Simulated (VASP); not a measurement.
**A VASP study of TmSb (LDA + U): structure first, properties next**

What structure does TmSb take at this level, and what are its properties? The steps: full relaxation (LDA + U), second relaxation, density, ELF and potential (LDA + U), band structure (LDA + U), density of states (LDA + U), bands along the symmetry lines (LDA + U + SOC), electric field gradients (LDA + U), volume scan with LDA + U and fit for LDA + U. The start is a cell from a database of measured crystal structures.

Calculated with VASP 6.6.1; LDA, DFT+U (Tm f 7 eV), spin-polarised from a ferromagnetic start (one magnetic atom a cell); plane waves and PAW (Tm, Sb), in the first sound run; inputs show where later runs differ.

The database entry behind the starting cell differs from later determinations by our own check (an axis about 0.4 % long against later determinations), so it need not match the best structure at ambient conditions.

## 1. The structure

Before any relaxation, the start is as follows. It takes space group Fm-3m (No. 225, cubic). The conventional cell has a = 6.105 Å, b = 6.105 Å, c = 6.105 Å, α = 90.00°, β = 90.00°, γ = 90.00°. Nearest to Tm lie 6 Sb at 3.05 Å. Nearest to Sb lie 6 Tm at 3.05 Å. Farther neighbours are not listed.

Coordinates:

```cif
data_structure
_symmetry_space_group_name_H-M 'Fm-3m'
_symmetry_Int_Tables_number 225
_cell_length_a 6.1054
_cell_length_b 6.1054
_cell_length_c 6.1054
_cell_angle_alpha 90.000
_cell_angle_beta 90.000
_cell_angle_gamma 90.000
_cell_volume 227.58
loop_
_atom_site_label
_atom_site_type_symbol
_atom_site_symmetry_multiplicity
_atom_site_Wyckoff_symbol
_atom_site_fract_x
_atom_site_fract_y
_atom_site_fract_z
_atom_site_occupancy
Tm1 Tm 4 b 0.50000 0.00000 0.00000 1
Sb1 Sb 4 a 0.00000 0.00000 0.00000 1
```

## 2. Full relaxation (LDA + U)

Properties are meant for the cell that this level of theory prefers, so cell and atoms are relaxed first (ISIF = 3) until forces and stress are small; EDIFFG sets the threshold. LDA, the lowest rung, knows the local density alone. A Hubbard U penalises fractional filling of the localised shell, which semilocal functionals favour.

Contents of INCAR:

```
SYSTEM = TmSb
PREC = Accurate
ENCUT = 450
EDIFF = 1E-06
NELM = 150
ISMEAR = 0
SIGMA = 0.05
LREAL = .FALSE.
ALGO = Normal
GGA = CA
NBANDS = 21
ISPIN = 2
MAGMOM = 2 0
LDAU = .TRUE.
LDAUTYPE = 2
LDAUL = 3 -1
LDAUU = 7 0
LDAUJ = 0 0
LDAUPRINT = 1
LASPH = .TRUE.
LMAXMIX = 6
AMIX = 0.2
BMIX = 1E-04
AMIX_MAG = 0.8
BMIX_MAG = 1E-04
LORBIT = 11
LWAVE = .FALSE.
LCHARG = .FALSE.
KPAR = 2
IBRION = 2
NSW = 60
ISIF = 3
EDIFFG = -0.01
```

Contents of POSCAR:

```
TmSb
1.0
    0.0000000000      3.0527000000      3.0527000000
    3.0527000000      0.0000000000      3.0527000000
    3.0527000000      3.0527000000      0.0000000000
Tm Sb
1 1
Direct
    0.5000000000      0.5000000000      0.5000000000
    0.0000000000      0.0000000000      0.0000000000
```

Contents of KPOINTS:

```
Automatic mesh
0
Gamma
6 6 6
0 0 0
```

Potentials, in the order of the species: Tm and Sb (PBE family, release 64).

Launch:

```console
mpirun -np 2 vasp_std
```

What it wrote:

```text
[banner, memory and clock lines left out]
running    2 mpi-ranks, on    1 nodes
 distrk:  each k-point on    1 cores,    2 groups
 distr:  one band on    1 cores,    1 groups

 POSCAR found type information on POSCAR TmSb
 POSCAR found :  2 types and       2 ions
|                                                                             |
|               ----> ADVICE to this user running VASP <----                  |
|                                                                             |
|     You enforced a specific xc type in the INCAR file but a different       |
|     [... a line on the potential file left out ...]
|     I HOPE YOU KNOW WHAT YOU ARE DOING!                                     |
|                                                                             |

 LDA part: xc-table for (Slater(with rela. corr.)+CA(PZ))
 , standard interpolation
 POSCAR, INCAR and KPOINTS ok, starting setup
 FFT: planning ... GRIDC
 FFT: planning ... GRID_SOFT
 FFT: planning ... GRID
 WAVECAR not read
 entering main loop
       N       E                     dE             d eps       ncg     rms          rms(c)
DAV:   1     0.165344455060E+03    0.16534E+03   -0.91023E+03  1849   0.692E+03
DAV:   2     0.223120375977E+02   -0.14303E+03   -0.13778E+03  1755   0.709E+02
DAV:   3    -0.256527644780E+01   -0.24877E+02   -0.24487E+02  1827   0.137E+02
DAV:   4    -0.705186049656E+01   -0.44866E+01   -0.44392E+01  2596   0.487E+01
DAV:   5    -0.760932949621E+01   -0.55747E+00   -0.55651E+00  2032   0.161E+01    0.254E+01
DAV:   6    -0.113009066204E+02   -0.36916E+01   -0.68483E+01  1683   0.186E+02    0.524E+01
DAV:   7    -0.811307491723E+01    0.31878E+01   -0.10292E+01  2002   0.858E+01    0.259E+01
DAV:   8    -0.849561770140E+01   -0.38254E+00   -0.34270E+00  2364   0.785E+01    0.234E+01
DAV:   9    -0.783433958928E+01    0.66128E+00   -0.25866E+00  1946   0.135E+02    0.182E+01
DAV:  10    -0.801224619308E+01   -0.17791E+00   -0.11073E+00  2051   0.143E+01    0.159E+01
DAV:  11    -0.839646305786E+01   -0.38422E+00   -0.33247E+00  1920   0.458E+01    0.200E+01
DAV:  12    -0.800314398878E+01    0.39332E+00   -0.19015E+00  1977   0.269E+01    0.813E+00
DAV:  13    -0.808397123612E+01   -0.80827E-01   -0.43384E-02  2238   0.495E+00    0.547E+00
DAV:  14    -0.821516694244E+01   -0.13120E+00   -0.86010E-02  2226   0.598E+00    0.441E+00
DAV:  15    -0.821326216075E+01    0.19048E-02   -0.40417E-01  2020   0.188E+01    0.302E+00
DAV:  16    -0.823384913706E+01   -0.20587E-01   -0.10357E-01  2434   0.324E+00    0.428E+00
DAV:  17    -0.823037370114E+01    0.34754E-02   -0.10284E-02  2186   0.209E+00    0.410E+00
DAV:  18    -0.822940451460E+01    0.96919E-03   -0.52311E-04  2458   0.199E-01    0.403E+00
DAV:  19    -0.822620534451E+01    0.31992E-02   -0.38416E-03  1623   0.147E+00    0.339E+00
DAV:  20    -0.823082508582E+01   -0.46197E-02   -0.10844E-03  2374   0.120E+00    0.260E+00
DAV:  21    -0.823038016262E+01    0.44492E-03   -0.47855E-03  1901   0.233E+00    0.139E+00
DAV:  22    -0.823033204437E+01    0.48118E-04   -0.42594E-03  2315   0.195E+00    0.226E-01
DAV:  23    -0.823065491703E+01   -0.32287E-03   -0.12797E-03  2330   0.519E-01    0.483E-01
DAV:  24    -0.823049341541E+01    0.16150E-03   -0.27687E-04  2076   0.340E-01    0.339E-01
DAV:  25    -0.823047653570E+01    0.16880E-04   -0.22385E-05  2471   0.660E-02    0.287E-01
DAV:  26    -0.823044855534E+01    0.27980E-04   -0.13511E-04  1582   0.319E-01    0.147E-01
DAV:  27    -0.823047295775E+01   -0.24402E-04   -0.30434E-05  2343   0.153E-01    0.738E-02
DAV:  28    -0.823047512685E+01   -0.21691E-05   -0.67408E-06  1827   0.163E-02    0.724E-02
DAV:  29    -0.823047723704E+01   -0.21102E-05   -0.14831E-05  1814   0.125E-01    0.380E-02
DAV:  30    -0.823047752284E+01   -0.28579E-06   -0.17588E-06  1327   0.132E-02
   1 F= -.82304775E+01 E0= -.82171400E+01  d E =-.823048E+01  mag=     1.6410
 curvature:   0.00 expect dE= 0.000E+00 dE for cont linesearch  0.000E+00
 trial: gam= 0.00000 g(F)=  0.976E-60 g(S)=  0.577E-02 ort = 0.000E+00 (trialstep = 0.100E+01)
 search vector abs. value=  0.577E-02
 bond charge predicted
       N       E                     dE             d eps       ncg     rms          rms(c)
DAV:   1    -0.921582570077E+01   -0.98535E+00   -0.62924E+00  2128   0.495E+01    0.188E+01
DAV:   2    -0.959780127400E+01   -0.38198E+00   -0.20981E+01  1574   0.172E+02    0.269E+01
DAV:   3    -0.832611879970E+01    0.12717E+01   -0.11076E+01  1589   0.923E+01    0.487E+00
DAV:   4    -0.826692463189E+01    0.59194E-01   -0.26013E-01  2345   0.107E+01    0.387E+00
DAV:   5    -0.825378952214E+01    0.13135E-01   -0.34537E-02  2280   0.125E+00    0.334E+00
DAV:   6    -0.823536895936E+01    0.18421E-01   -0.24316E-02  2568   0.185E+00    0.221E+00
DAV:   7    -0.822876557287E+01    0.66034E-02   -0.32044E-02  2536   0.274E+00    0.145E+00
DAV:   8    -0.822985621266E+01   -0.10906E-02   -0.68629E-03  2560   0.827E-01    0.110E+00
DAV:   9    -0.823034812381E+01   -0.49191E-03   -0.19426E-03  2384   0.789E-01    0.106E+00
DAV:  10    -0.823164636478E+01   -0.12982E-02   -0.13476E-03  2400   0.544E-01    0.508E-01
DAV:  11    -0.823205146413E+01   -0.40510E-03   -0.82463E-04  2552   0.162E-01    0.306E-01
DAV:  12    -0.823223749960E+01   -0.18604E-03   -0.22713E-04  2352   0.277E-01    0.208E-01
DAV:  13    -0.823227285466E+01   -0.35355E-04   -0.29548E-04  2432   0.287E-01    0.973E-02
DAV:  14    -0.823227431810E+01   -0.14634E-05   -0.40997E-05  2464   0.362E-02    0.329E-02
DAV:  15    -0.823227455264E+01   -0.23454E-06   -0.21865E-06  1600   0.130E-02
   2 F= -.82322746E+01 E0= -.82190575E+01  d E =-.179703E-02  mag=     1.6404
 trial-energy change:   -0.001797  1 .order   -0.001685   -0.005770    0.002400
 step:   0.7227(harm=  0.7062)  dis= 0.00000  next Energy=    -8.232605 (dE=-0.213E-02)
 bond charge predicted
       N       E                     dE             d eps       ncg     rms          rms(c)
DAV:   1    -0.835882286055E+01   -0.12655E+00   -0.69916E-01  2147   0.139E+01    0.783E+00
DAV:   2    -0.883017122007E+01   -0.47135E+00   -0.88830E+00  1643   0.676E+01    0.118E+01
DAV:   3    -0.828875021052E+01    0.54142E+00   -0.17041E+00  1580   0.741E+01    0.359E+00
DAV:   4    -0.824094258304E+01    0.47808E-01   -0.25559E-01  2070   0.133E+01    0.130E+00
DAV:   5    -0.823726271557E+01    0.36799E-02   -0.17537E-02  2446   0.200E+00    0.115E+00
DAV:   6    -0.823558867272E+01    0.16740E-02   -0.25399E-03  2438   0.786E-01    0.904E-01
DAV:   7    -0.823301934110E+01    0.25693E-02   -0.41217E-03  2074   0.150E+00    0.307E-01
DAV:   8    -0.823251293419E+01    0.50641E-03   -0.62940E-03  2283   0.176E+00    0.542E-01
DAV:   9    -0.823255072532E+01   -0.37791E-04   -0.89750E-04  2365   0.289E-01    0.346E-01
DAV:  10    -0.823252309050E+01    0.27635E-04   -0.58828E-05  2496   0.131E-01    0.304E-01
DAV:  11    -0.823249787081E+01    0.25220E-04   -0.51995E-05  2454   0.157E-01    0.242E-01
DAV:  12    -0.823254263204E+01   -0.44761E-04   -0.60652E-04  2475   0.506E-01    0.196E-01
DAV:  13    -0.823258295078E+01   -0.40319E-04   -0.15944E-04  2600   0.125E-01    0.129E-01
DAV:  14    -0.823260474886E+01   -0.21798E-04   -0.30533E-05  2352   0.376E-02    0.843E-02
DAV:  15    -0.823260935525E+01   -0.46064E-05   -0.11912E-05  2376   0.356E-02    0.480E-02
DAV:  16    -0.823260969161E+01   -0.33636E-06   -0.18242E-06  1552   0.107E-02
   3 F= -.82326097E+01 E0= -.82193535E+01  d E =-.213217E-02  mag=     1.6412
 curvature:  -0.35 expect dE=-0.375E-05 dE for cont linesearch -0.375E-05
 trial: gam= 0.00000 g(F)=  0.119E-59 g(S)=  0.107E-04 ort =-0.248E-03 (trialstep = 0.945E+00)
 search vector abs. value=  0.107E-04
 reached required accuracy - stopping structural energy minimisation
```

Wall time 2.3 min (2 MPI ranks of Intel Xeon Platinum 8488C (Sapphire Rapids), shared host); peak memory 0.36 GiB; 4.6 min of CPU time.

The logs omit lines about the potential files and the build; timing stands in the text.

Parts of OUTCAR (step 2):

```text
ion  position               nearest neighbor table
   1  0.500  0.500  0.500-   2 3.05   2 3.05   2 3.05   2 3.05   2 3.05   2 3.05
   2  0.000  0.000  0.000-   1 3.05   1 3.05   1 3.05   1 3.05   1 3.05   1 3.05

  LATTYP: Found a face centered cubic cell.
 ALAT       =     6.1054000000

 Subroutine GETGRP returns: Found 48 space group operations
 (whereof 48 operations were pure point group operations)

The static configuration has the point symmetry O_h .

 Found     16 irreducible k-points:

   k-points           NKPTS =     16   k-points in BZ     NKDIM =     16   number of bands    NBANDS=     21

   dimension x,y,z NGX =    30 NGY =   30 NGZ =   30
   dimension x,y,z NGXF=    60 NGYF=   60 NGZF=   60

   ENCUT  =  450.0 eV  33.07 Ry    5.75 a.u.   7.47  7.47  7.47*2*pi/ulx,y,z

   NELECT =      28.0000    total number of electrons

 k-points in reciprocal lattice and weights: Automatic mesh
   0.00000000  0.00000000  0.00000000       0.005
   0.16666667  0.00000000  0.00000000       0.037
   0.33333333  0.00000000  0.00000000       0.037
   0.50000000  0.00000000  0.00000000       0.019
   0.16666667  0.16666667  0.00000000       0.028
   0.33333333  0.16666667  0.00000000       0.111
   0.50000000  0.16666667  0.00000000       0.111
  -0.33333333  0.16666667  0.00000000       0.111
  -0.16666667  0.16666667  0.00000000       0.056
[...]
-0.33333333  0.33333333  0.16666667       0.111
  -0.33333333  0.50000000  0.16666667       0.056

atom =   1  type =  1  l = 3

 onsite density matrix

spin component  1

  0.9962  0.0000  0.0005 -0.0000  0.0000  0.0000  0.0000
  0.0000  0.9948  0.0000 -0.0000  0.0000 -0.0000 -0.0000
  0.0005  0.0000  0.9959 -0.0000 -0.0000 -0.0000 -0.0000
 -0.0000 -0.0000 -0.0000  0.9966  0.0000  0.0000 -0.0000
  0.0000  0.0000 -0.0000  0.0000  0.9959  0.0000 -0.0005
  0.0000 -0.0000 -0.0000  0.0000  0.0000  0.9955  0.0000
  0.0000 -0.0000 -0.0000 -0.0000 -0.0005  0.0000  0.9962

spin component  2

  0.6805  0.0000 -0.2426 -0.0000  0.0000 -0.0000 -0.0000
  0.0000  0.9932 -0.0000  0.0000  0.0000 -0.0000 -0.0000
 -0.2426 -0.0000  0.8058 -0.0000 -0.0000 -0.0000 -0.0000
 -0.0000  0.0000 -0.0000  0.4925 -0.0000 -0.0000 -0.0000
  0.0000  0.0000 -0.0000 -0.0000  0.8058  0.0000  0.2426
 -0.0000 -0.0000 -0.0000 -0.0000  0.0000  0.9937 -0.0000
 -0.0000 -0.0000 -0.0000 -0.0000  0.2426 -0.0000  0.6805

 occupancies and eigenvectors

  o =  0.4925  v =  0.0000  0.0000  0.0000  0.0000  0.0000  0.0000  0.0000  0.0037 -0.0000  0.0029  0.1763 -0.6028  0.0000  0.7782      0.0000  0.0000  0.0000  0.0000  0.0000  0.0000  0.0000  0.0000  0.0000  0.0000  0.0000  0.0000  0.0000  0.0000
  o =  0.4925  v =  0.0000  0.0000  0.0000  0.0000  0.0000  0.0000  0.0000 -0.0048  0.0000 -0.0037 -0.9843 -0.1080  0.0000  0.1394      0.0000  0.0000  0.0000  0.0000  0.0000  0.0000  0.0000  0.0000  0.0000  0.0000  0.0000  0.0000  0.0000  0.0000
  o =  0.4925  v =  0.0000  0.0000  0.0000  0.0000  0.0000  0.0000  0.0000  0.7905  0.0000  0.6124 -0.0068  0.0022  0.0000 -0.0028      0.0000  0.0000  0.0000  0.0000  0.0000  0.0000  0.0000  0.0000  0.0000  0.0000  0.0000  0.0000  0.0000  0.0000
  o =  0.9932  v =  0.0000  0.0000  0.0000  0.0000  0.0000  0.0000  0.0000  0.0000  1.0000 -0.0000  0.0000  0.0000 -0.0000  0.0000      0.0000  0.0000  0.0000  0.0000  0.0000  0.0000  0.0000  0.0000  0.0000  0.0000  0.0000  0.0000  0.0000  0.0000
  o =  0.9937  v =  0.0000  0.0000  0.0000  0.0000  0.0000  0.0000  0.0000  0.0000  0.0000 -0.0000  0.0000  0.0254  0.9995  0.0197      0.0000  0.0000  0.0000  0.0000  0.0000  0.0000  0.0000  0.0000  0.0000  0.0000  0.0000  0.0000  0.0000  0.0000
  o =  0.9937  v =  0.0000  0.0000  0.0000  0.0000  0.0000  0.0000  0.0000  0.0000  0.0000  0.0000 -0.0000 -0.7902  0.0322 -0.6121      0.0000  0.0000  0.0000  0.0000  0.0000  0.0000  0.0000  0.0000  0.0000  0.0000  0.0000  0.0000  0.0000  0.0000
  o =  0.9937  v =  0.0000  0.0000  0.0000  0.0000  0.0000  0.0000  0.0000 -0.6124  0.0000  0.7906  0.0000  0.0000  0.0000 -0.0000      0.0000  0.0000  0.0000  0.0000  0.0000  0.0000  0.0000  0.0000  0.0000  0.0000  0.0000  0.0000  0.0000  0.0000
  o =  0.9948  v =  0.0000  1.0000 -0.0000  0.0000  0.0000 -0.0000  0.0000  0.0000  0.0000  0.0000  0.0000  0.0000  0.0000  0.0000      0.0000  0.0000  0.0000  0.0000  0.0000  0.0000  0.0000  0.0000  0.0000  0.0000  0.0000  0.0000  0.0000  0.0000
  o =  0.9955  v = -0.0002  0.0000  0.0002 -0.0000 -0.0188  0.9997 -0.0146  0.0000  0.0000  0.0000  0.0000  0.0000  0.0000  0.0000      0.0000  0.0000  0.0000  0.0000  0.0000  0.0000  0.0000  0.0000  0.0000  0.0000  0.0000  0.0000  0.0000  0.0000
  o =  0.9955  v =  0.6124 -0.0000 -0.7906 -0.0000  0.0008  0.0003  0.0006  0.0000  0.0000  0.0000  0.0000  0.0000  0.0000  0.0000      0.0000  0.0000  0.0000  0.0000  0.0000  0.0000  0.0000  0.0000  0.0000  0.0000  0.0000  0.0000  0.0000  0.0000
  o =  0.9955  v = -0.0007 -0.0000  0.0008  0.0000  0.7903  0.0238  0.6122  0.0000  0.0000  0.0000  0.0000  0.0000  0.0000  0.0000      0.0000  0.0000  0.0000  0.0000  0.0000  0.0000  0.0000  0.0000  0.0000  0.0000  0.0000  0.0000  0.0000  0.0000
  o =  0.9966  v =  0.0203  0.0000  0.0158  0.9760  0.1323  0.0000 -0.1709  0.0000  0.0000  0.0000  0.0000  0.0000  0.0000  0.0000      0.0000  0.0000  0.0000  0.0000  0.0000  0.0000  0.0000  0.0000  0.0000  0.0000  0.0000  0.0000  0.0000  0.0000
  o =  0.9966  v = -0.0123 -0.0000 -0.0096 -0.2158  0.5979  0.0000 -0.7718  0.0000  0.0000  0.0000  0.0000  0.0000  0.0000  0.0000      0.0000  0.0000  0.0000  0.0000  0.0000  0.0000  0.0000  0.0000  0.0000  0.0000  0.0000  0.0000  0.0000  0.0000
  o =  0.9966  v =  0.7902  0.0000  0.6121 -0.0285  0.0059  0.0000 -0.0076  0.0000  0.0000  0.0000  0.0000  0.0000  0.0000  0.0000      0.0000  0.0000  0.0000  0.0000  0.0000  0.0000  0.0000  0.0000  0.0000  0.0000  0.0000  0.0000  0.0000  0.0000

 average (electrostatic) potential at core
       1 -33.5117       2 -86.6796

 E-fermi :   4.0074

 spin component 1
 k-point     1 :       0.0000    0.0000    0.0000
  band No.  band energies     occupation
    ...
      8      -0.9882      1.00000
      9      -0.3771      1.00000
     10      -0.3771      1.00000
     11      -0.3771      1.00000
     12      -0.2325      1.00000
     13       5.4801      0.00000
     14       5.4801      0.00000
     15       5.4801      0.00000
     16       6.3042      0.00000
     17       6.3042      0.00000
    ...

 k-point     2 :       0.1667    0.0000    0.0000
  band No.  band energies     occupation
    ...
      9      -0.3839      1.00000
     10      -0.3839      1.00000
     11      -0.3767      1.00000
     12      -0.2276      1.00000
     13       3.4258      1.00000
     14       4.3523      0.00000
     15       4.3523      0.00000
     16       6.7374      0.00000
     17       6.7686      0.00000
     18       6.7686      0.00000
    ...

 k-point     3 :       0.3333    0.0000    0.0000
  band No.  band energies     occupation
    ...
     11      -0.3759      1.00000
     12      -0.2174      1.00000
     13       1.1673      1.00000
     14       3.3192      1.00000
     15       3.3192      1.00000
     16       7.1592      0.00000
     17       7.7479      0.00000
     18       7.7479      0.00000
     19      10.3439      0.00000
     20      10.8480      0.00000
    ...

 k-point     4 :       0.5000    0.0000    0.0000
  band No.  band energies     occupation
    ...
     11      -0.3756      1.00000
     12      -0.2106      1.00000
     13       0.0630      1.00000
     14       2.9545      1.00000
     15       2.9545      1.00000
     16       8.1904      0.00000
     17       8.5109      0.00000
     18       8.6036      0.00000
     19       8.6036      0.00000
     20      11.0202      0.00000
    ...

 k-point     5 :       0.1667    0.1667    0.0000
  band No.  band energies     occupation
    ...
      9      -0.3841      1.00000
     10      -0.3833      1.00000
     11      -0.3833      1.00000
     12      -0.2258      1.00000
     13       2.9924      1.00000
     14       4.5339      0.00000
     15       4.5339      0.00000
     16       5.6649      0.00000
     17       7.3534      0.00000
     18       7.9094      0.00000
    ...

 k-point     6 :       0.3333    0.1667    0.0000
  band No.  band energies     occupation
    ...
     11      -0.3841      1.00000
     12      -0.2171      1.00000
     13       1.6826      1.00000
     14       3.3565      1.00000
     15       3.7919      1.00000
     16       6.0589      0.00000
     17       7.9644      0.00000
     18       8.1896      0.00000
     19       9.3419      0.00000
     20       9.9612      0.00000
    ...

  Total        0.0121360      0.0121360      0.0121360      0.0000000      0.0000000      0.0000000
  in kB        0.3468423      0.3468423      0.3468423      0.0000000      0.0000000      0.0000000
  external PRESSURE =       0.3468423 kB  Pullay stress =       0.0000000 kB

  energy-cutoff  :      450.00
  volume of cell :       56.06
      direct lattice vectors                 reciprocal lattice vectors
     0.000000000  3.037672678  3.037672678    -0.164599696  0.164599696  0.164599696
     3.037672678  0.000000000  3.037672678     0.164599696 -0.164599696  0.164599696
     3.037672678  3.037672678  0.000000000     0.164599696  0.164599696 -0.164599696

 POSITION                                       TOTAL-FORCE (eV/Angst)
 -----------------------------------------------------------------------------------
      3.03767      3.03767      3.03767        -0.000000     -0.000000      0.000000
      0.00000      0.00000      0.00000         0.000000      0.000000     -0.000000
 -----------------------------------------------------------------------------------
    total drift:                                0.000000     -0.000000      0.000000

  FREE ENERGIE OF THE ION-ELECTRON SYSTEM (eV)
  ---------------------------------------------------
  free  energy   TOTEN  =        -8.2326096916 eV

  energy  without entropy=       -8.2060974043  energy(sigma->0) =       -8.21935355

 reached required accuracy - stopping structural energy minimisation

 total charge
# of ion       s       p       d       f       tot
--------------------------------------------------
    1        2.128   5.957   0.477  12.414  20.977
    2        1.141   1.446   0.012   0.000   2.599
--------------------------------------------------
tot          3.269   7.403   0.489  12.414  23.575

 magnetization (x)
# of ion       s       p       d       f       tot
--------------------------------------------------
    1        0.003  -0.010   0.026   1.519   1.537
    2        0.000   0.024   0.001   0.000   0.026
--------------------------------------------------
tot          0.003   0.014   0.027   1.519   1.563

[... 6 further parts left out ...]
```

The cell holds one magnetic atom, so no antiferromagnetic order fits into it. The k-mesh is coarse for a metal. DFT+U on an f shell has many metastable occupations, and no search among them was made. The PAW data sets were made with PBE, a small mismatch for LDA. The run keeps the 48 symmetry operations of its start, so it cannot find a distortion of lower symmetry.

(Continued in part 2 of 9.)

[Lines on the potential files, build, host, timing and source positions are cut from VASP's logs without a mark.]

[Logs are printed without paths, hosts, clocks, repeated set-up lines and the standing remarks that a program may print on its own settings, such as how far it seeks lower states.]

[Hosts, paths, dates, database ids (printed as entryN), source tags and the programs' standing remarks are cut or masked in the printed files.]

[A measured line is paired with the nearest computed mode of its activity, which favours agreement.]

[In band tables of VASP the shares of atoms and orbitals are scaled to a sum of 1 inside the atoms' spheres.]
